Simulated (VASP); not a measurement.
# Dynamics of SnPHO3 at finite temperature, part 5 of 6

Wanted: temperature, pressure and structure of SnPHO3 along a short trajectory. The start is a cell from a database of measured crystal structures.

VASP 6.6.1; RPBE; plane waves and PAW (Sn, P, O, H).

So far. Step 4 (Relax the host again, on a new basis): The run ended after 27 ionic steps, 0.031 eV below its first step, once forces and stress met EDIFFG = -0.03.

### 6. Molecular dynamics, ensemble nve, n steps 200

File INCAR:

```
SYSTEM = SnPHO3
PREC = Normal
ENCUT = 340
EDIFF = 1E-04
NELM = 120
ISMEAR = -1
SIGMA = 0.1379
LREAL = Auto
ALGO = VeryFast
GGA = RP
NBANDS = 80
LWAVE = .FALSE.
LCHARG = .FALSE.
NCORE = 4
LASPH = .TRUE.
IBRION = 0
NSW = 200
POTIM = 0.5
TEBEG = 1600
TEEND = 1600
ISYM = 0
ISIF = 2
NELMIN = 4
MAXMIX = 40
NBLOCK = 1
RANDOM_SEED = 350738 0 0
NWRITE = 1
MDALGO = 1
ANDERSEN_PROB = 0
```

File POSCAR:

```
SnPHO3
   1.00000000000000
     3.7241125731000002   -7.2437427362999998    0.2617186694000000
     3.7241125731000002    7.2437427362999998    0.2617186694000000
    -4.4682594434000000    0.0000000000000000    8.9635601368000000
  Sn              P               O               H
     4     4    12     4
Direct
     0.9606623391645008    0.2972283390605779    0.3209805664021139
     1.0042404393224007    0.2757486265663521    0.8111149887894962
     0.2892071728710171    0.9982455177742415    0.0955263669921315
     0.3003764193809244    0.9701117578294232    0.5850461477701185
     0.3666855060485530    0.6775611651919211    0.2056938352622396
     0.3375850320233497    0.6269286555101663    0.6994020045833029
     0.6129300699006247    0.3129336241896601    0.4291867288281052
     0.6477415072008453    0.3449749074444109    0.9274166458062015
     0.2044548958868187    0.6098519268875295    0.2949809498827495
     0.1637382694609368    0.5664060582745770    0.7713202018035563
     0.5548423064302634    0.1864318000240578    0.0126483720892539
     0.5407254716341722    0.1289017900926680    0.4799820993360909
     0.4555600060126335    0.9144287834621782    0.2028187502109585
     0.4664470114035604    0.8496820436461592    0.6845145681176846
     0.8687987995823552    0.4385777434500249    0.4461108229320480
     0.8567743772964802    0.4010312352451709    0.9149831752317177
     0.2606032243526311    0.4991176999697680    0.0553897973629408
     0.2205082393832380    0.4489750598450211    0.5618063460991926
     0.4317380943012637    0.2229702980684015    0.2805715353685239
     0.4827716509810053    0.2700941329359249    0.7887746782433459
     0.5627415070052117    0.7331152173753632    0.2860219467781080
     0.4663226518045276    0.5998434180379896    0.7772777642307864
     0.6989088044209797    0.5323198852399216   -0.0008559417078856
     0.6303145648235361    0.4965051163499053    0.4874277893032087

  0.27843300E-02  0.22836934E-02 -0.14943951E-02
 -0.41449165E-02 -0.11791321E-02  0.15201188E-02
 -0.25518405E-02  0.46520031E-03  0.40646505E-02
 -0.28876515E-02 -0.59634059E-02  0.27192213E-02
  0.79556636E-02  0.71683934E-02  0.42768943E-02
 -0.49494099E-02  0.26680045E-02  0.30930791E-02
 -0.31206613E-03 -0.23492781E-02 -0.13740827E-01
  0.95803986E-02  0.21917118E-02 -0.94567510E-03
 -0.66865373E-02  0.98397105E-02 -0.81139849E-03
  0.55142647E-02  0.24508784E-02 -0.20176969E-02
  0.72744214E-02 -0.12951924E-01 -0.11319963E-01
  0.10155110E-01 -0.68533673E-02  0.25267737E-02
 -0.78203215E-02  0.45986379E-02 -0.74708401E-02
  0.10066199E-01 -0.42512238E-03  0.95190855E-02
  0.43732118E-02 -0.58178249E-02  0.28858807E-02
  0.12038918E-02 -0.52517103E-02 -0.21649210E-01
  0.72487096E-03  0.14054171E-02 -0.61502359E-02
 -0.16934237E-02 -0.78623571E-03  0.13100755E-02
 -0.59671884E-02  0.15667811E-02  0.17863290E-02
 -0.14370224E-02 -0.16236655E-01 -0.71734204E-02
 -0.39826048E-01 -0.40361272E-01  0.81494272E-02
 -0.19461226E-01 -0.25966188E-01 -0.23918758E-02
 -0.47387579E-01 -0.35244995E-01 -0.35958215E-01
 -0.28151599E-01  0.20640742E-01  0.21934822E-02

           1
  0.500000000000000
  0.10000000E+01  0.00000000E+00  0.00000000E+00  0.00000000E+00
  0.96071579E+00  0.29743943E+00  0.32088948E+00
  0.40614505E-02  0.27548825E+00  0.81121261E+00
  0.28915703E+00  0.99822748E+00  0.95755090E-01
  0.30048286E+00  0.96980657E+00  0.58520363E+00
  0.36709237E+00  0.67846283E+00  0.20589420E+00
  0.33727195E+00  0.62679973E+00  0.69958745E+00
  0.61254665E+00  0.31238805E+00  0.42844737E+00
  0.64825666E+00  0.34564134E+00  0.92732939E+00
  0.20365539E+00  0.60973161E+00  0.29496255E+00
  0.16394609E+00  0.56678305E+00  0.77119058E+00
  0.55539513E+00  0.18609061E+00  0.12010749E-01
  0.54170233E+00  0.12940560E+00  0.48007981E+00
  0.45465254E+00  0.91383874E+00  0.20244574E+00
  0.46742232E+00  0.85062801E+00  0.68498946E+00
  0.86937653E+00  0.43875390E+00  0.44624979E+00
  0.85633377E+00  0.40022812E+00  0.91381187E+00
  0.26040289E+00  0.49901437E+00  0.55055595E-01
  0.22046790E+00  0.44888045E+00  0.56188336E+00
  0.43135476E+00  0.22269511E+00  0.28069041E+00
  0.48300689E+00  0.26920864E+00  0.78839352E+00
  0.56181492E+00  0.72940269E+00  0.28661199E+00
  0.46587926E+00  0.59760771E+00  0.77722257E+00
  0.69588917E+00  0.52686746E+00  0.99738563E+00
  0.62784726E+00  0.49546254E+00  0.48765263E+00
  0.00000000E+00  0.00000000E+00  0.00000000E+00
  0.00000000E+00  0.00000000E+00  0.00000000E+00
  0.00000000E+00  0.00000000E+00  0.00000000E+00
  0.00000000E+00  0.00000000E+00  0.00000000E+00
  0.00000000E+00  0.00000000E+00  0.00000000E+00
  0.00000000E+00  0.00000000E+00  0.00000000E+00
  0.00000000E+00  0.00000000E+00  0.00000000E+00
  0.00000000E+00  0.00000000E+00  0.00000000E+00
  0.00000000E+00  0.00000000E+00  0.00000000E+00
  0.00000000E+00  0.00000000E+00  0.00000000E+00
  0.00000000E+00  0.00000000E+00  0.00000000E+00
  0.00000000E+00  0.00000000E+00  0.00000000E+00
  0.00000000E+00  0.00000000E+00  0.00000000E+00
  0.00000000E+00  0.00000000E+00  0.00000000E+00
  0.00000000E+00  0.00000000E+00  0.00000000E+00
  0.00000000E+00  0.00000000E+00  0.00000000E+00
  0.00000000E+00  0.00000000E+00  0.00000000E+00
  0.00000000E+00  0.00000000E+00  0.00000000E+00
  0.00000000E+00  0.00000000E+00  0.00000000E+00
  0.00000000E+00  0.00000000E+00  0.00000000E+00
  0.00000000E+00  0.00000000E+00  0.00000000E+00
  0.00000000E+00  0.00000000E+00  0.00000000E+00
  0.00000000E+00  0.00000000E+00  0.00000000E+00
  0.00000000E+00  0.00000000E+00  0.00000000E+00
  0.00000000E+00  0.00000000E+00  0.00000000E+00
  0.00000000E+00  0.00000000E+00  0.00000000E+00
  0.00000000E+00  0.00000000E+00  0.00000000E+00
  0.00000000E+00  0.00000000E+00  0.00000000E+00
  0.00000000E+00  0.00000000E+00  0.00000000E+00
  0.00000000E+00  0.00000000E+00  0.00000000E+00
  0.00000000E+00  0.00000000E+00  0.00000000E+00
  0.00000000E+00  0.00000000E+00  0.00000000E+00
  0.00000000E+00  0.00000000E+00  0.00000000E+00
  0.00000000E+00  0.00000000E+00  0.00000000E+00
  0.00000000E+00  0.00000000E+00  0.00000000E+00
  0.00000000E+00  0.00000000E+00  0.00000000E+00
  0.00000000E+00  0.00000000E+00  0.00000000E+00
  0.00000000E+00  0.00000000E+00  0.00000000E+00
  0.00000000E+00  0.00000000E+00  0.00000000E+00
  0.00000000E+00  0.00000000E+00  0.00000000E+00
  0.00000000E+00  0.00000000E+00  0.00000000E+00
  0.00000000E+00  0.00000000E+00  0.00000000E+00
  0.00000000E+00  0.00000000E+00  0.00000000E+00
  0.00000000E+00  0.00000000E+00  0.00000000E+00
  0.00000000E+00  0.00000000E+00  0.00000000E+00
  0.00000000E+00  0.00000000E+00  0.00000000E+00
  0.00000000E+00  0.00000000E+00  0.00000000E+00
  0.00000000E+00  0.00000000E+00  0.00000000E+00
```

File KPOINTS:

```
Automatic mesh
0
Gamma
1 1 1
0 0 0
```

PAW data sets: Sn, P, O and H (PBE family, release 64).

The run is started by

```sh
mpirun -np 4 vasp_gam
```

The log of the run:

```text
[banner, memory and clock lines left out]
running    4 mpi-ranks, on    1 nodes
 distrk:  each k-point on    4 cores,    1 groups
 distr:  one band on    4 cores,    1 groups

 POSCAR found type information on POSCAR SnP O H
 POSCAR found :  4 types and      24 ions
 [... a notice as in an earlier step ...]

 LDA part: xc-table for (Slater+PW92), standard interpolation
|                                                                             |
|           W    W    AA    RRRRR   N    N  II  N    N   GGGG   !!!           |
|           W    W   A  A   R    R  NN   N  II  NN   N  G    G  !!!           |
|           W    W  A    A  R    R  N N  N  II  N N  N  G       !!!           |
|           W WW W  AAAAAA  RRRRR   N  N N  II  N  N N  G  GGG   !            |
|           WW  WW  A    A  R   R   N   NN  II  N   NN  G    G                |
|           W    W  A    A  R    R  N    N  II  N    N   GGGG   !!!           |
|                                                                             |
|     The initial velocities result in a center-of-mass drift but there       |
|     must be no drift. The drift will be removed!                            |
|                                                                             |

 POSCAR, INCAR and KPOINTS ok, starting setup
 FFT: planning ... GRIDC
 FFT: planning ... GRID_SOFT
 FFT: planning ... GRID
 WAVECAR not read
 prediction of wavefunctions initialized - no I/O
 entering main loop
       N       E                     dE             d eps       ncg     rms          rms(c)
RMM:   1     0.171034654720E+04    0.17103E+04   -0.31462E+04    80   0.759E+02
RMM:   2     0.566580046277E+03   -0.11438E+04   -0.12006E+04    80   0.231E+02
RMM:   3     0.136384093643E+03   -0.43020E+03   -0.49045E+03    80   0.177E+02
RMM:   4    -0.639327364468E+02   -0.20032E+03   -0.17003E+03    80   0.123E+02
RMM:   5    -0.128635534004E+03   -0.64703E+02   -0.54539E+02    80   0.687E+01
RMM:   6    -0.149586496012E+03   -0.20951E+02   -0.18231E+02    80   0.391E+01
RMM:   7    -0.155943872707E+03   -0.63574E+01   -0.59646E+01    80   0.210E+01
RMM:   8    -0.158273085452E+03   -0.23292E+01   -0.21095E+01    80   0.123E+01
RMM:   9    -0.159255918588E+03   -0.98283E+00   -0.94776E+00   170   0.710E+00
RMM:  10    -0.159599512860E+03   -0.34359E+00   -0.34588E+00   186   0.325E+00
RMM:  11    -0.159621326726E+03   -0.21814E-01   -0.19467E-01   186   0.937E-01
RMM:  12    -0.159623886529E+03   -0.25598E-02   -0.25217E-02   187   0.333E-01    0.423E+01
RMM:  13    -0.140437497405E+03    0.19186E+02   -0.73722E+01   272   0.229E+01    0.191E+01
RMM:  14    -0.139398397654E+03    0.10391E+01   -0.11948E+00   164   0.363E+00    0.962E+00
RMM:  15    -0.139192710984E+03    0.20569E+00   -0.10391E+00   164   0.314E+00    0.826E-01
RMM:  16    -0.139204989808E+03   -0.12279E-01   -0.10509E-01   163   0.948E-01    0.532E-01
RMM:  17    -0.139208864010E+03   -0.38742E-02   -0.41621E-02   162   0.593E-01    0.238E-01
RMM:  18    -0.139208587074E+03    0.27694E-03   -0.11416E-02   171   0.274E-01    0.131E-01
RMM:  19    -0.139207684148E+03    0.90293E-03   -0.31933E-03   161   0.169E-01    0.322E-02
RMM:  20    -0.139207681085E+03    0.30633E-05   -0.12211E-03   157   0.735E-02    0.196E-02
RMM:  21    -0.139207659497E+03    0.21587E-04   -0.10684E-04   105   0.284E-02
      1 T=  1183. E= -.13569146E+03 F= -.13920766E+03 E0= -.13920764E+03  EK= 0.35162E+01 SP= 0.00E+00 SK= 0.00E+00
 bond charge predicted
       N       E                     dE             d eps       ncg     rms          rms(c)
RMM:   1    -0.139112276027E+03    0.95405E-01   -0.34871E+00   160   0.667E+00    0.441E-01
RMM:   2    -0.139123028861E+03   -0.10753E-01   -0.14490E-01   160   0.158E+00    0.283E-01
RMM:   3    -0.139124263839E+03   -0.12350E-02   -0.19244E-02   161   0.466E-01    0.161E-01
RMM:   4    -0.139124101859E+03    0.16198E-03   -0.35163E-03   159   0.193E-01    0.404E-02
RMM:   5    -0.139124194844E+03   -0.92985E-04   -0.13378E-03   163   0.892E-02    0.338E-02
RMM:   6    -0.139124176413E+03    0.18431E-04   -0.12276E-04   106   0.329E-02
      2 T=  1155. E= -.13568987E+03 F= -.13912418E+03 E0= -.13912416E+03  EK= 0.34343E+01 SP= 0.00E+00 SK= 0.00E+00
[... from here on, the cycles between the ionic steps are left out ...]
      4 T=  1127. E= -.13568756E+03 F= -.13903727E+03 E0= -.13903725E+03  EK= 0.33497E+01 SP= 0.00E+00 SK= 0.00E+00
      7 T=  1188. E= -.13569194E+03 F= -.13922400E+03 E0= -.13922399E+03  EK= 0.35321E+01 SP= 0.00E+00 SK= 0.00E+00
     10 T=  1217. E= -.13569230E+03 F= -.13931002E+03 E0= -.13931002E+03  EK= 0.36177E+01 SP= 0.00E+00 SK= 0.00E+00
     13 T=  1155. E= -.13569005E+03 F= -.13912488E+03 E0= -.13912487E+03  EK= 0.34348E+01 SP= 0.00E+00 SK= 0.00E+00
     16 T=  1079. E= -.13568922E+03 F= -.13889844E+03 E0= -.13889844E+03  EK= 0.32092E+01 SP= 0.00E+00 SK= 0.00E+00
     19 T=  1031. E= -.13568913E+03 F= -.13875365E+03 E0= -.13875364E+03  EK= 0.30645E+01 SP= 0.00E+00 SK= 0.00E+00
     22 T=  1018. E= -.13568909E+03 F= -.13871562E+03 E0= -.13871561E+03  EK= 0.30265E+01 SP= 0.00E+00 SK= 0.00E+00
     25 T=  1044. E= -.13569000E+03 F= -.13879474E+03 E0= -.13879473E+03  EK= 0.31047E+01 SP= 0.00E+00 SK= 0.00E+00
     28 T=  1074. E= -.13569241E+03 F= -.13888512E+03 E0= -.13888511E+03  EK= 0.31927E+01 SP= 0.00E+00 SK= 0.00E+00
     31 T=  1041. E= -.13569003E+03 F= -.13878521E+03 E0= -.13878520E+03  EK= 0.30952E+01 SP= 0.00E+00 SK= 0.00E+00
     34 T=  1050. E= -.13568890E+03 F= -.13881142E+03 E0= -.13881141E+03  EK= 0.31225E+01 SP= 0.00E+00 SK= 0.00E+00
     37 T=  1139. E= -.13569259E+03 F= -.13907860E+03 E0= -.13907859E+03  EK= 0.33860E+01 SP= 0.00E+00 SK= 0.00E+00
     40 T=  1170. E= -.13569117E+03 F= -.13916976E+03 E0= -.13916975E+03  EK= 0.34786E+01 SP= 0.00E+00 SK= 0.00E+00
     43 T=  1169. E= -.13568979E+03 F= -.13916633E+03 E0= -.13916632E+03  EK= 0.34765E+01 SP= 0.00E+00 SK= 0.00E+00
     46 T=  1191. E= -.13569015E+03 F= -.13923136E+03 E0= -.13923135E+03  EK= 0.35412E+01 SP= 0.00E+00 SK= 0.00E+00
     49 T=  1229. E= -.13569076E+03 F= -.13934598E+03 E0= -.13934597E+03  EK= 0.36552E+01 SP= 0.00E+00 SK= 0.00E+00
     52 T=  1268. E= -.13569092E+03 F= -.13946144E+03 E0= -.13946143E+03  EK= 0.37705E+01 SP= 0.00E+00 SK= 0.00E+00
     55 T=  1298. E= -.13569278E+03 F= -.13955037E+03 E0= -.13955036E+03  EK= 0.38576E+01 SP= 0.00E+00 SK= 0.00E+00
     58 T=  1251. E= -.13569395E+03 F= -.13941342E+03 E0= -.13941341E+03  EK= 0.37195E+01 SP= 0.00E+00 SK= 0.00E+00
     61 T=  1132. E= -.13568876E+03 F= -.13905375E+03 E0= -.13905374E+03  EK= 0.33650E+01 SP= 0.00E+00 SK= 0.00E+00
     64 T=  1117. E= -.13569110E+03 F= -.13901200E+03 E0= -.13901199E+03  EK= 0.33209E+01 SP= 0.00E+00 SK= 0.00E+00
     67 T=  1133. E= -.13569287E+03 F= -.13906275E+03 E0= -.13906275E+03  EK= 0.33699E+01 SP= 0.00E+00 SK= 0.00E+00
     70 T=  1085. E= -.13569087E+03 F= -.13891530E+03 E0= -.13891529E+03  EK= 0.32244E+01 SP= 0.00E+00 SK= 0.00E+00
     73 T=  1028. E= -.13569036E+03 F= -.13874689E+03 E0= -.13874688E+03  EK= 0.30565E+01 SP= 0.00E+00 SK= 0.00E+00
     76 T=   993. E= -.13569063E+03 F= -.13864410E+03 E0= -.13864407E+03  EK= 0.29535E+01 SP= 0.00E+00 SK= 0.00E+00
     79 T=   974. E= -.13569051E+03 F= -.13858634E+03 E0= -.13858628E+03  EK= 0.28958E+01 SP= 0.00E+00 SK= 0.00E+00
     82 T=   978. E= -.13569090E+03 F= -.13859795E+03 E0= -.13859782E+03  EK= 0.29070E+01 SP= 0.00E+00 SK= 0.00E+00
     85 T=   986. E= -.13569345E+03 F= -.13862390E+03 E0= -.13862367E+03  EK= 0.29304E+01 SP= 0.00E+00 SK= 0.00E+00
     88 T=   913. E= -.13569298E+03 F= -.13840650E+03 E0= -.13840615E+03  EK= 0.27135E+01 SP= 0.00E+00 SK= 0.00E+00
     91 T=   819. E= -.13568796E+03 F= -.13812262E+03 E0= -.13812219E+03  EK= 0.24347E+01 SP= 0.00E+00 SK= 0.00E+00
     94 T=   878. E= -.13569195E+03 F= -.13830186E+03 E0= -.13830143E+03  EK= 0.26099E+01 SP= 0.00E+00 SK= 0.00E+00
     97 T=   965. E= -.13569313E+03 F= -.13856080E+03 E0= -.13856045E+03  EK= 0.28677E+01 SP= 0.00E+00 SK= 0.00E+00
    100 T=   998. E= -.13569186E+03 F= -.13865863E+03 E0= -.13865839E+03  EK= 0.29668E+01 SP= 0.00E+00 SK= 0.00E+00
    103 T=  1016. E= -.13569191E+03 F= -.13871232E+03 E0= -.13871218E+03  EK= 0.30204E+01 SP= 0.00E+00 SK= 0.00E+00
    106 T=  1029. E= -.13569172E+03 F= -.13874946E+03 E0= -.13874938E+03  EK= 0.30577E+01 SP= 0.00E+00 SK= 0.00E+00
    109 T=  1053. E= -.13569114E+03 F= -.13882023E+03 E0= -.13882018E+03  EK= 0.31291E+01 SP= 0.00E+00 SK= 0.00E+00
    112 T=  1111. E= -.13569259E+03 F= -.13899436E+03 E0= -.13899433E+03  EK= 0.33018E+01 SP= 0.00E+00 SK= 0.00E+00
    115 T=  1150. E= -.13569513E+03 F= -.13911288E+03 E0= -.13911286E+03  EK= 0.34177E+01 SP= 0.00E+00 SK= 0.00E+00
    118 T=  1096. E= -.13569308E+03 F= -.13895087E+03 E0= -.13895085E+03  EK= 0.32578E+01 SP= 0.00E+00 SK= 0.00E+00
    121 T=  1067. E= -.13568959E+03 F= -.13886120E+03 E0= -.13886119E+03  EK= 0.31716E+01 SP= 0.00E+00 SK= 0.00E+00
    124 T=  1183. E= -.13569461E+03 F= -.13921027E+03 E0= -.13921026E+03  EK= 0.35157E+01 SP= 0.00E+00 SK= 0.00E+00
    127 T=  1270. E= -.13569510E+03 F= -.13946968E+03 E0= -.13946967E+03  EK= 0.37746E+01 SP= 0.00E+00 SK= 0.00E+00
    130 T=  1269. E= -.13569347E+03 F= -.13946702E+03 E0= -.13946701E+03  EK= 0.37735E+01 SP= 0.00E+00 SK= 0.00E+00
    133 T=  1235. E= -.13569264E+03 F= -.13936510E+03 E0= -.13936509E+03  EK= 0.36725E+01 SP= 0.00E+00 SK= 0.00E+00
    136 T=  1212. E= -.13569189E+03 F= -.13929468E+03 E0= -.13929467E+03  EK= 0.36028E+01 SP= 0.00E+00 SK= 0.00E+00
    139 T=  1232. E= -.13569259E+03 F= -.13935483E+03 E0= -.13935483E+03  EK= 0.36622E+01 SP= 0.00E+00 SK= 0.00E+00
    142 T=  1265. E= -.13569492E+03 F= -.13945553E+03 E0= -.13945552E+03  EK= 0.37606E+01 SP= 0.00E+00 SK= 0.00E+00
    145 T=  1220. E= -.13569640E+03 F= -.13932302E+03 E0= -.13932301E+03  EK= 0.36266E+01 SP= 0.00E+00 SK= 0.00E+00
    148 T=  1066. E= -.13569259E+03 F= -.13886039E+03 E0= -.13886037E+03  EK= 0.31678E+01 SP= 0.00E+00 SK= 0.00E+00
    151 T=   975. E= -.13569065E+03 F= -.13859022E+03 E0= -.13859018E+03  EK= 0.28996E+01 SP= 0.00E+00 SK= 0.00E+00
    154 T=  1017. E= -.13569539E+03 F= -.13871880E+03 E0= -.13871875E+03  EK= 0.30234E+01 SP= 0.00E+00 SK= 0.00E+00
    157 T=  1018. E= -.13569488E+03 F= -.13872143E+03 E0= -.13872138E+03  EK= 0.30265E+01 SP= 0.00E+00 SK= 0.00E+00
    160 T=   963. E= -.13569306E+03 F= -.13855474E+03 E0= -.13855469E+03  EK= 0.28617E+01 SP= 0.00E+00 SK= 0.00E+00
    163 T=   927. E= -.13569161E+03 F= -.13844836E+03 E0= -.13844832E+03  EK= 0.27567E+01 SP= 0.00E+00 SK= 0.00E+00
    166 T=   977. E= -.13569180E+03 F= -.13859508E+03 E0= -.13859505E+03  EK= 0.29033E+01 SP= 0.00E+00 SK= 0.00E+00
    169 T=  1102. E= -.13569376E+03 F= -.13896981E+03 E0= -.13896979E+03  EK= 0.32760E+01 SP= 0.00E+00 SK= 0.00E+00
    172 T=  1220. E= -.13569563E+03 F= -.13932378E+03 E0= -.13932377E+03  EK= 0.36282E+01 SP= 0.00E+00 SK= 0.00E+00
    175 T=  1244. E= -.13569691E+03 F= -.13939437E+03 E0= -.13939436E+03  EK= 0.36975E+01 SP= 0.00E+00 SK= 0.00E+00
    178 T=  1159. E= -.13569279E+03 F= -.13913961E+03 E0= -.13913961E+03  EK= 0.34468E+01 SP= 0.00E+00 SK= 0.00E+00
    181 T=  1139. E= -.13569261E+03 F= -.13907860E+03 E0= -.13907859E+03  EK= 0.33860E+01 SP= 0.00E+00 SK= 0.00E+00
    184 T=  1192. E= -.13569686E+03 F= -.13924086E+03 E0= -.13924085E+03  EK= 0.35440E+01 SP= 0.00E+00 SK= 0.00E+00
    187 T=  1154. E= -.13569540E+03 F= -.13912714E+03 E0= -.13912713E+03  EK= 0.34317E+01 SP= 0.00E+00 SK= 0.00E+00
    190 T=  1061. E= -.13569260E+03 F= -.13884650E+03 E0= -.13884648E+03  EK= 0.31539E+01 SP= 0.00E+00 SK= 0.00E+00
    193 T=  1030. E= -.13569152E+03 F= -.13875322E+03 E0= -.13875321E+03  EK= 0.30617E+01 SP= 0.00E+00 SK= 0.00E+00
    196 T=  1106. E= -.13569314E+03 F= -.13898195E+03 E0= -.13898193E+03  EK= 0.32888E+01 SP= 0.00E+00 SK= 0.00E+00
    199 T=  1227. E= -.13569483E+03 F= -.13934219E+03 E0= -.13934217E+03  EK= 0.36474E+01 SP= 0.00E+00 SK= 0.00E+00
 bond charge predicted
 prediction of wavefunctions
       N       E                     dE             d eps       ncg     rms          rms(c)
RMM:   1    -0.139446556716E+03   -0.10437E+00   -0.36740E-02   170   0.348E-01    0.383E-02
RMM:   2    -0.139447143848E+03   -0.58713E-03   -0.58341E-03   181   0.167E-01    0.442E-02
RMM:   3    -0.139447212118E+03   -0.68270E-04   -0.72814E-04   131   0.580E-02    0.489E-02
RMM:   4    -0.139447219820E+03   -0.77019E-05   -0.94514E-05   105   0.242E-02
    200 T=  1262. E= -.13569537E+03 F= -.13944722E+03 E0= -.13944720E+03  EK= 0.37519E+01 SP= 0.00E+00 SK= 0.00E+00
Information: wavefunction orthogonal band   80  0.8231
 bond charge predicted
 prediction of wavefunctions
 wavefunctions rotated
```

Wall time 11 min (4 MPI ranks of Intel Xeon Platinum 8175M at 2.50GHz (Skylake/Cascade Lake), shared host); peak memory 0.69 GiB; 43 min of CPU time.

[end of part 5 of 6]

[Lines on the potential files, build, host, timing and source positions are cut from VASP's logs without a mark.]

[Logs are printed without paths, hosts, clocks, repeated set-up lines and the standing remarks that a program may print on its own settings, such as how far it seeks lower states.]

[Hosts, paths, dates, database ids (printed as entryN), source tags and the programs' standing remarks are cut or masked in the printed files.]

[Runs that stopped without an error message from VASP are left out.]
